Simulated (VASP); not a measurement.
# Cr2B (I4/mcm) in VASP: a series of runs

Runs on Cr2B. Level: PBEsol. Tasks: single point.

Everything below comes from runs of VASP 6.6.1. Logs are shortened: lines on timing, memory, paths and dates and some standing lists are left out, and cuts for length are marked.

## 1. The cell of the first run

It takes space group I4/mcm (No. 140, tetragonal). The conventional cell has a = 5.026 Å, b = 5.026 Å, c = 4.184 Å, α = 90.00°, β = 90.00°, γ = 90.00°. Cr (site symmetry m2m) has 4 B at 2.15 Å and 11 Cr at 2.34 to 2.67 Å within 2.8 Å. Within 2.8 Å of B (site symmetry 422) lie 2 B at 2.09 Å and 8 Cr at 2.15 Å.

## 2. Single point, PBEsol

File INCAR:

```
SYSTEM = Cr2B
PREC = Accurate
ENCUT = 520
EDIFF = 1E-7
ISMEAR = 0
SIGMA = 0.1
LREAL = .False.
LASPH = .True.
NELM = 100
ALGO = Fast
ISIF = 2
LWAVE = .False.
LCHARG = .True.
GGA = PS
LELF = .True.
LVHAR = .True.
NBANDS = 36
```

File KPOINTS:

```
Automatic mesh
0
Gamma
  12 12 12
  0 0 0
```

File POSCAR:

```
Cr2B
1.0
   -2.5128263238      2.5128263238      2.0919064448
    2.5128263238     -2.5128263238      2.0919064448
    2.5128263238      2.5128263238     -2.0919064448
Cr B
4 2
Direct
    0.6648391359      0.1648391359      0.8296782718
    0.1648391359      0.3351608641      0.5000000000
    0.3351608641      0.8351608641      0.1703217282
    0.8351608641      0.6648391359      0.5000000000
    0.2500000000      0.2500000000      0.0000000000
    0.7500000000      0.7500000000      0.0000000000
```

Potentials or basis: VASP PAW PBE potentials, release 64 (Cr_pv, B).

Started as:

```bash
> cat potpaw_PBE.64/Cr_pv/POTCAR potpaw_PBE.64/B/POTCAR > POTCAR
> mpirun -np 1 vasp_std > vasp.out
```

OUTCAR:

```text
SYSTEM = Cr2B
   PREC = Accurate
   ENCUT = 520
   EDIFF = 1E-7
   ISMEAR = 0
   LREAL = .False.
   LASPH = .True.
   NELM = 100
   ISIF = 2
   GGA = PS

 ion  position               nearest neighbor table
   1  0.665  0.165  0.830-   5 2.15   6 2.15   5 2.15   6 2.15   3 2.34   3 2.42   3 2.42   4 2.65
                             2 2.65   2 2.65   4 2.65   4 2.67   2 2.67   2 2.67   4 2.67
   2  0.165  0.335  0.500-   6 2.15   5 2.15   5 2.15   6 2.15   4 2.34   4 2.42   4 2.42   1 2.65
                             3 2.65   3 2.65   1 2.65   1 2.67   3 2.67   1 2.67   3 2.67
   3  0.335  0.835  0.170-   5 2.15   6 2.15   5 2.15   6 2.15   1 2.34   1 2.42   1 2.42   4 2.65
                             2 2.65   4 2.65   2 2.65   4 2.67   2 2.67   4 2.67   2 2.67
   4  0.835  0.665  0.500-   5 2.15   6 2.15   6 2.15   5 2.15   2 2.34   2 2.42   2 2.42   3 2.65
                             1 2.65   1 2.65   3 2.65   3 2.67   1 2.67   1 2.67   3 2.67
   5  0.250  0.250  0.000-   6 2.09   6 2.09   2 2.15   4 2.15   2 2.15   4 2.15   1 2.15   3 2.15
                             3 2.15   1 2.15
   6  0.750  0.750  0.000-   5 2.09   5 2.09   4 2.15   3 2.15   4 2.15   1 2.15   2 2.15   2 2.15
                             1 2.15   3 2.15

  LATTYP: Found a body centered tetragonal cell.
 ALAT       =     5.0256526476
 C/A-ratio  =     0.8324914559

  Lattice vectors:

 A1 = (  -2.5128263238,   2.5128263238,   2.0919064448)
 A2 = (   2.5128263238,  -2.5128263238,   2.0919064448)
 A3 = (   2.5128263238,   2.5128263238,  -2.0919064448)

Analysis of symmetry for initial positions (statically):
=====================================================================
 Subroutine PRICEL returns:
 Original cell was already a primitive cell.

 Routine SETGRP: Setting up the symmetry group for a
 body centered tetragonal supercell.

 Subroutine GETGRP returns: Found 16 space group operations
 (whereof  8 operations were pure point group operations)
 out of a pool of 16 trial point group operations.

The static configuration has the point symmetry C_4h.
 The point group associated with its full space group is D_4h.

Analysis of symmetry for dynamics (positions and initial velocities):
=====================================================================
 Subroutine PRICEL returns:
 Original cell was already a primitive cell.

 Routine SETGRP: Setting up the symmetry group for a
 body centered tetragonal supercell.

 Subroutine GETGRP returns: Found 16 space group operations
 (whereof  8 operations were pure point group operations)
 out of a pool of 16 trial point group operations.

The dynamic configuration has the point symmetry C_4h.
 The point group associated with its full space group is D_4h.

 Subroutine INISYM returns: Found 16 space group operations
 (whereof  8 operations are pure point group operations),
 and found     1 'primitive' translations

----------------------------------------------------------------------------------------

                                     Primitive cell

  volume of cell :      52.8357

  direct lattice vectors                    reciprocal lattice vectors
    -2.512826324  2.512826324  2.091906445     0.000000000  0.198979132  0.239016425
     2.512826324 -2.512826324  2.091906445     0.198979132  0.000000000  0.239016425
     2.512826324  2.512826324 -2.091906445     0.198979132  0.198979132  0.000000000

  length of vectors
     4.123671282  4.123671282  4.123671282     0.311000878  0.311000878  0.281398987

  position of ions in fractional coordinates (direct lattice)
     0.664839136  0.164839136  0.829678272
     0.164839136  0.335160864  0.500000000
     0.335160864  0.835160864  0.170321728
     0.835160864  0.664839136  0.500000000
     0.250000000  0.250000000  0.000000000
     0.750000000  0.750000000  0.000000000

  ion indices of the primitive-cell ions
   primitive index   ion index
                 1           1
                 2           2
                 3           3
                 4           4
                 5           5
                 6           6

----------------------------------------------------------------------------------------

 KPOINTS: Automatic mesh

Automatic generation of k-mesh.
 Grid dimensions read from file:
 generate k-points for:   12   12   12

 Generating k-lattice:

  Cartesian coordinates                     Fractional coordinates (reciprocal lattice)
     0.000000000  0.016581594  0.019918035     0.083333333  0.000000000 -0.000000000
     0.016581594  0.000000000  0.019918035     0.000000000  0.083333333 -0.000000000
     0.016581594  0.016581594  0.000000000     0.000000000  0.000000000  0.083333333

  Length of vectors
     0.025916740  0.025916740  0.023449916

  Shift w.r.t. Gamma in fractional coordinates (k-lattice)
     0.000000000  0.000000000  0.000000000

 Subroutine IBZKPT returns following result:
 ===========================================

 Found    163 irreducible k-points:

 Following reciprocal coordinates:
            Coordinates               Weight
  0.000000  0.000000  0.000000      1.000000
  0.083333 -0.000000  0.000000      8.000000
  0.166667  0.000000  0.000000      8.000000
  0.250000  0.000000  0.000000      8.000000
  0.333333 -0.000000  0.000000      8.000000
  0.416667 -0.000000  0.000000      8.000000
[... 16 lines left out ...]
  0.500000  0.166667  0.000000     16.000000
 -0.416667  0.166667 -0.000000     16.000000
 [... further k-points ...]
   k-points           NKPTS =    163   k-points in BZ     NKDIM =    163   number of bands    NBANDS=     36
   number of dos      NEDOS =    301   number of ions     NIONS =      6
   total plane-waves  NPLWV =  32768
   dimension x,y,z NGX =    32 NGY =   32 NGZ =   32
   dimension x,y,z NGXF=    64 NGYF=   64 NGZF=   64
   ions per type =               4   2
   NGX,Y,Z   is equivalent  to a cutoff of  12.90, 12.90, 12.90 a.u.
   NGXF,Y,Z  is equivalent  to a cutoff of  25.80, 25.80, 25.80 a.u.
 SYSTEM =  Cr2B
   PREC   = accura    normal or accurate (medium, high low for compatibility)
   ISTART =      0    job   : 0-new  1-cont  2-samecut
   ICHARG =      2    charge: 1-file 2-atom 10-const
   ISPIN  =      1    spin polarized calculation?
   LNONCOLLINEAR =      F non collinear calculations
   LSORBIT =      F    spin-orbit coupling
   LASPH  =      T    aspherical Exc in radial PAW
   ENCUT  =  520.0 eV  38.22 Ry    6.18 a.u.   7.67  7.67  7.67*2*pi/ulx,y,z
   NELM   =    100;   NELMIN=  2; NELMDL= -5     # of ELM steps
   EDIFF  = 0.1E-06   stopping-criterion for ELM
   LREAL  =      F    real-space projection
   EDIFFG = 0.1E-05   stopping-criterion for IOM
   NSW    =      0    number of steps for IOM
   IBRION =     -1    ionic relax: 0-MD 1-quasi-New 2-CG
   NFREE  =      0    steps in history (QN), initial steepest desc. (CG)
   ISIF   =      2    stress and relaxation
   ISYM   =      2    0-nonsym 1-usesym 2-fastsym
   POTIM  = 0.5000    time-step for ionic-motion
   TEBEG  =    0.0;   TEEND  =   0.0 temperature during run
   PSTRESS=    0.0 pullay stress
   NELECT =      54.0000    total number of electrons
   NUPDOWN=      -1.0000    fix difference up-down
   EMIN   =  10.00;   EMAX   =-10.00  energy-range for DOS
   EFERMI =   0.00;   METHOD = LEGACY
   ISMEAR =     0;   SIGMA  =   0.10  broadening in eV -4-tet -1-fermi 0-gaus
   EFERMI_NEDOS =   21; number of points for ismear=-14 and -15
   IALGO  =     68    algorithm
   IMIX   =      4    mixing-type and parameters
     AMIX     =   0.40;   BMIX     =  1.00
     AMIX_MAG =   1.60;   BMIX_MAG =  1.00
  volume/ion in A,a.u.               =       8.81        59.43
  Fermi-wavevector in a.u.,A,eV,Ry     =   1.649037  3.116228 36.998628  2.719322
  Thomas-Fermi vector in A             =   2.738225
   LORBIT       =      0    0 simple, 1 ext, 2 COOP (PROOUT), +10 PAW based schemes
   GGA     = PS    functional components
   LHFCALC =     F    Hartree Fock is set to
   AEXX    =    0.0000 exact exchange contribution
   IVDW    =     0    specifies the selected vdW correction
   LEPSILON=     F    determine dielectric tensor
   LRPA    =     F    only Hartree local field effects (RPA)
 non-spin polarized calculation
 RMM-DIIS sequential band-by-band and
 Gauss-broadening in eV      SIGMA  =   0.10
  energy-cutoff  :      520.00
  volume of cell :       52.84
 maximum number of plane-waves:      1443
   NGX = 15   NGY = 15   NGZ = 15

 number of electron      54.0000011 magnetization

 Free energy of the ion-electron system (eV)
  ---------------------------------------------------
  ext. energy  EPLUGINS =         0.00000000
  ---------------------------------------------------
  free energy    TOTEN  =       -57.51429467 eV

  energy without entropy =      -57.48953276  energy(sigma->0) =      -57.50191372

 E-fermi :  11.5359     XC(G=0): -14.1962

 val. band max:       11.5325832090   @ k =  -0.2500  -0.3333   0.2500
 cond. band min:      11.5383852617   @ k =  -0.3333  -0.3333   0.1667
 fundamental gap:      0.0058020526
 Fermi energy:        11.5359026997

 k-point     1 :       0.0000    0.0000    0.0000
  band No.  band energies     occupation
      1     -31.6420      2.00000
      2     -31.5844      2.00000
      3     -31.5844      2.00000
      4     -31.5652      2.00000
      5     -31.5652      2.00000
      6     -31.4919      2.00000
[... 28 lines left out ...]
     35      15.6490      0.00000
     36      15.6490      0.00000

 k-point     2 :       0.0833   -0.0000    0.0000
  band No.  band energies     occupation
      1     -31.6579      2.00000
      2     -31.6197      2.00000
      3     -31.6149      2.00000
      4     -31.5322      2.00000
      5     -31.5231      2.00000
      6     -31.4767      2.00000
[... 28 lines left out ...]
     35      15.3831      0.00000
     36      15.4008      0.00000
[... 817 lines left out ...]
     35      14.1652      0.00000
     36      14.3079      0.00000

 k-point    24 :      -0.4167    0.1667   -0.0000
  band No.  band energies     occupation
      1     -31.7380      2.00000
      2     -31.6763      2.00000
      3     -31.6463      2.00000
      4     -31.4773      2.00000
      5     -31.4233      2.00000
      6     -31.3900      2.00000
[... 28 lines left out ...]
     35      14.3040      0.00000
     36      14.8789      0.00000

 [... further k-points ...]

------------------------ aborting loop because EDIFF is reached ----------------------------------------

  FORCE on cell =-STRESS in cart. coord.  units (eV):
  Direction    XX          YY          ZZ          XY          YZ          ZX
  --------------------------------------------------------------------------------------
  -------------------------------------------------------------------------------------
  Total        3.8701541      3.8701541      3.8641458      0.0000000     -0.0000000      0.0000000
  in kB      117.3577141    117.3577141    117.1755220      0.0000000     -0.0000000      0.0000000
  external PRESSURE =     117.2969834 kB  Pullay stress =       0.0000000 kB

 VOLUME and BASIS-vectors are now :
 -----------------------------------------------------------------------------
  energy-cutoff  :      520.00
  volume of cell :       52.84
      direct lattice vectors                 reciprocal lattice vectors
    -2.512826324  2.512826324  2.091906445     0.000000000  0.198979132  0.239016425
     2.512826324 -2.512826324  2.091906445     0.198979132  0.000000000  0.239016425
     2.512826324  2.512826324 -2.091906445     0.198979132  0.198979132  0.000000000

 POSITION                                       TOTAL-FORCE (eV/Angst)
 -----------------------------------------------------------------------------------
      0.82842      3.34125      0.00000        -0.007304     -0.007304      0.000000
      1.68440      0.82842      0.00000         0.007304     -0.007304     -0.000000
      1.68440     -0.82842      2.09191         0.007304      0.007304     -0.000000
      0.82842      1.68440      2.09191        -0.007304      0.007304     -0.000000
      0.00000      0.00000      1.04595        -0.000000      0.000000     -0.000000
      0.00000      0.00000      3.13786        -0.000000      0.000000     -0.000000
 -----------------------------------------------------------------------------------
    total drift:                                0.000000     -0.000000      0.000000

  FREE ENERGIE OF THE ION-ELECTRON SYSTEM (eV)
  ---------------------------------------------------
  free  energy   TOTEN  =       -57.5142946711 eV

  energy  without entropy=      -57.4895327632  energy(sigma->0) =      -57.50191372
```

Wall time 13 min (1 thread of Intel Xeon 8259CL, shared host); peak memory 0.36 GiB.

Results:

```
Free energy            : -57.5143 eV
Pressure               : 11.7 GPa
Largest force          : 0.010 eV/Å
Band gap on the k mesh : zero (bands 27 and 28 overlap by 0.62 eV)
```

Forces in eV/Å, atoms in the order of the input:
```
Cr  -0.007 -0.007  0.000
Cr   0.007 -0.007  0.000
Cr   0.007  0.007  0.000
Cr  -0.007  0.007  0.000
B    0.000  0.000  0.000
B    0.000  0.000  0.000
```

Levels at points of the mesh, in eV from the Fermi level:
| k point | band 25 | band 26 | band 27 | band 28 | band 29 | band 30 |
| --- | --- | --- | --- | --- | --- | --- |
| (0.00, 0.00, 0.00) | -0.75 | -0.44 | -0.13 | 0.25 | 0.25 | 0.82 |
| (0.50, 0.00, 0.00) | -1.17 | -1.17 | 0.19 | 0.19 | 1.22 | 1.22 |
| (0.50, 0.50, 0.00) | -0.66 | -0.52 | -0.34 | 0.28 | 0.29 | 0.63 |
| (0.50, 0.50, 0.50) | -1.28 | -1.15 | -0.56 | -0.14 | 0.31 | 0.31 |

Caveat: the cell stands under pressure; the PAW data sets were made with another functional, which shifts forces and pressure a little; the run has no spin polarisation. Spin polarisation is off, so any magnetic state and its effect on volume and gap are missing.

## 3. Single point, PBEsol

This run uses another cell than the first one, of 9.01 Å³/atom.

File INCAR:

```
PREC     = Accurate       # precision mode
ENCUT    = 520            # plane-wave cutoff, eV
EDIFF    = 1E-6           # SCF threshold, eV
ISMEAR   = 0              # smearing method
SIGMA    = 0.1            # smearing width, eV
LREAL    = F              # projectors in reciprocal space
LASPH    = T              # aspherical terms in the spheres
NELM     = 80             # most SCF steps
ALGO     = Fast           # electronic algorithm
ISIF     = 2              # what is computed and relaxed
LWAVE    = F              # write WAVECAR
LCHARG   = F              # write CHGCAR
GGA      = PS             # functional
NBANDS   = 36             # bands
```

File KPOINTS:

```
regular mesh
0
Gamma
  12 12 12
```

File POSCAR:

```
Cr2B
1.0
   -2.5322321506      2.5322321506      2.1083260796
    2.5322321506     -2.5322321506      2.1083260796
    2.5322321506      2.5322321506     -2.1083260796
Cr B
4 2
Direct
    0.6651898571      0.1651898571      0.8303797143
    0.1651898571      0.3348101429      0.5000000000
    0.3348101429      0.8348101429      0.1696202857
    0.8348101429      0.6651898571      0.5000000000
    0.2500000000      0.2500000000      0.0000000000
    0.7500000000      0.7500000000      0.0000000000
```

Potentials or basis: VASP PAW PBE potentials, release 64 (Cr_pv, B).

Started as:

```bash
> cat potpaw_PBE.64/Cr_pv/POTCAR potpaw_PBE.64/B/POTCAR > POTCAR
> mpirun -np 1 vasp_std > vasp.out
```

It took 11 min on 1 thread of Intel Xeon 8259CL, shared host; peak memory 0.36 GiB.

Results (log left out):

```
Free energy            : -57.5743 eV
Pressure               : 3.7 GPa
Largest force          : 0.011 eV/Å
Band gap on the k mesh : zero (bands 27 and 28 overlap by 0.59 eV)
```

Forces in eV/Å, atoms in the order of the input:
```
Cr  -0.008 -0.008  0.000
Cr   0.008 -0.008  0.000
Cr   0.008  0.008  0.000
Cr  -0.008  0.008  0.000
B    0.000  0.000  0.000
B    0.000  0.000  0.000
```

Levels at points of the mesh, in eV from the Fermi level:
```csv
k point,band 23,band 24,band 25,band 26,band 27,band 28,band 29,band 30,band 31,band 32
"(0.00, 0.00, 0.00)",-2.65,-2.02,-0.73,-0.44,-0.12,0.25,0.25,0.78,1.36,1.36
"(0.50, 0.00, 0.00)",-2.06,-2.06,-1.16,-1.16,0.19,0.19,1.18,1.18,1.46,1.46
"(0.50, 0.50, 0.00)",-2.23,-1.64,-0.63,-0.50,-0.32,0.26,0.28,0.60,1.43,1.89
"(0.50, 0.50, 0.50)",-1.37,-1.24,-1.24,-1.13,-0.55,-0.12,0.30,0.30,1.13,1.78
```

Caveat: the cell stands under pressure; the PAW data sets were made with another functional, which shifts forces and pressure a little; the run has no spin polarisation.

## 4. Single point, PBEsol (9.67 Å³/atom)

This run uses another cell than the first one, of 9.67 Å³/atom.

File INCAR:

```
  PREC = Accurate
  ENCUT = 520
  EDIFF = 1E-6
  ISMEAR = 0
  SIGMA = 0.1
  LREAL = F
  LASPH = T
  NELM = 80
  ALGO = Fast
  ISIF = 2
  LWAVE = F
  LCHARG = T
  GGA = PS
  LELF = T
  LVHAR = T
  NBANDS = 36
```

File KPOINTS:

```
Automatic mesh
0
Gamma
  12 12 12
```

File POSCAR:

```
Cr2B
1.0
   -2.5922498995      2.5922498995      2.1591559535
    2.5922498995     -2.5922498995      2.1591559535
    2.5922498995      2.5922498995     -2.1591559535
Cr B
4 2
Direct
    0.6664081695      0.1664081695      0.8328163390
    0.1664081695      0.3335918305      0.5000000000
    0.3335918305      0.8335918305      0.1671836610
    0.8335918305      0.6664081695      0.5000000000
    0.2500000000      0.2500000000      0.0000000000
    0.7500000000      0.7500000000      0.0000000000
```

Started as:

```bash
> cat potpaw_PBE.64/Cr_pv/POTCAR potpaw_PBE.64/B/POTCAR > POTCAR
> mpirun -np 1 vasp_std > vasp.out
```

Run time: 3.2 min. Hardware: 1 thread of Intel Xeon 6975P-C (Granite Rapids), shared host; peak memory 0.37 GiB.

The run converged. Its results:

| Quantity | Value |
| --- | --- |
| Free energy | -57.4036 eV |
| Pressure | -16.5 GPa |
| Largest force | 0.008 eV/Å |
| Band gap on the k mesh | zero (bands 27 and 28 overlap by 0.50 eV) |

Forces on the atoms (eV/Å):
```
Cr  -0.006 -0.006  0.000
Cr   0.006 -0.006  0.000
Cr   0.006  0.006  0.000
Cr  -0.006  0.006  0.000
B    0.000  0.000  0.000
B    0.000  0.000  0.000
```

Levels at points of the mesh, in eV from the Fermi level:
```
           k point  band 24  band 25  band 26  band 27  band 28  band 29  band 30  band 31
(0.00, 0.00, 0.00)    -1.88    -0.68    -0.45    -0.08     0.24     0.24     0.66     1.23
(0.50, 0.00, 0.00)    -1.88    -1.13    -1.13     0.19     0.19     1.09     1.09     1.31
(0.50, 0.50, 0.00)    -1.54    -0.56    -0.46    -0.28     0.21     0.23     0.52     1.27
(0.50, 0.50, 0.50)    -1.15    -1.15    -1.05    -0.51    -0.07     0.28     0.28     1.00
```

Caveat: the cell stands under tension; the PAW data sets were made with another functional, which shifts forces and pressure a little; the run has no spin polarisation. Spin polarisation is off, so any magnetic state and its effect on volume and gap are missing.

## 5. Overview

```csv
cell,further INCAR settings,gap on the mesh (eV),pressure (GPa),largest force (eV/Å)
"a = 4.124 Å, angles 104.9, 104.9, 119.0°, 6 atoms",ALGO = Fast; EDIFF = 1e-07; NBANDS = 36,none,11.7,0.01
"a = 4.156 Å, angles 104.9, 104.9, 119.0°, 6 atoms",ALGO = Fast; EDIFF = 1e-06; NBANDS = 36,none,3.7,0.01
"a = 4.255 Å, angles 104.9, 104.9, 119.0°, 6 atoms",ALGO = Fast; EDIFF = 1e-06; NBANDS = 36,none,-16.5,0.01
```

Alike in all rows: task single point; level PBEsol; potentials or basis VASP PAW PBE potentials, release 64 (Cr_pv, B); no spin polarisation; k mesh 12 × 12 × 12; cutoff (eV) 520; smearing gaussian 0.1 eV.

Caveats: the PAW data sets were made with another functional, which shifts forces and pressure a little; the run has no spin polarisation; the cell stands under pressure (at least some runs); the cell stands under tension (at least some runs).

Total energies depend on the potentials used, so only differences within one code and one set of settings carry meaning.
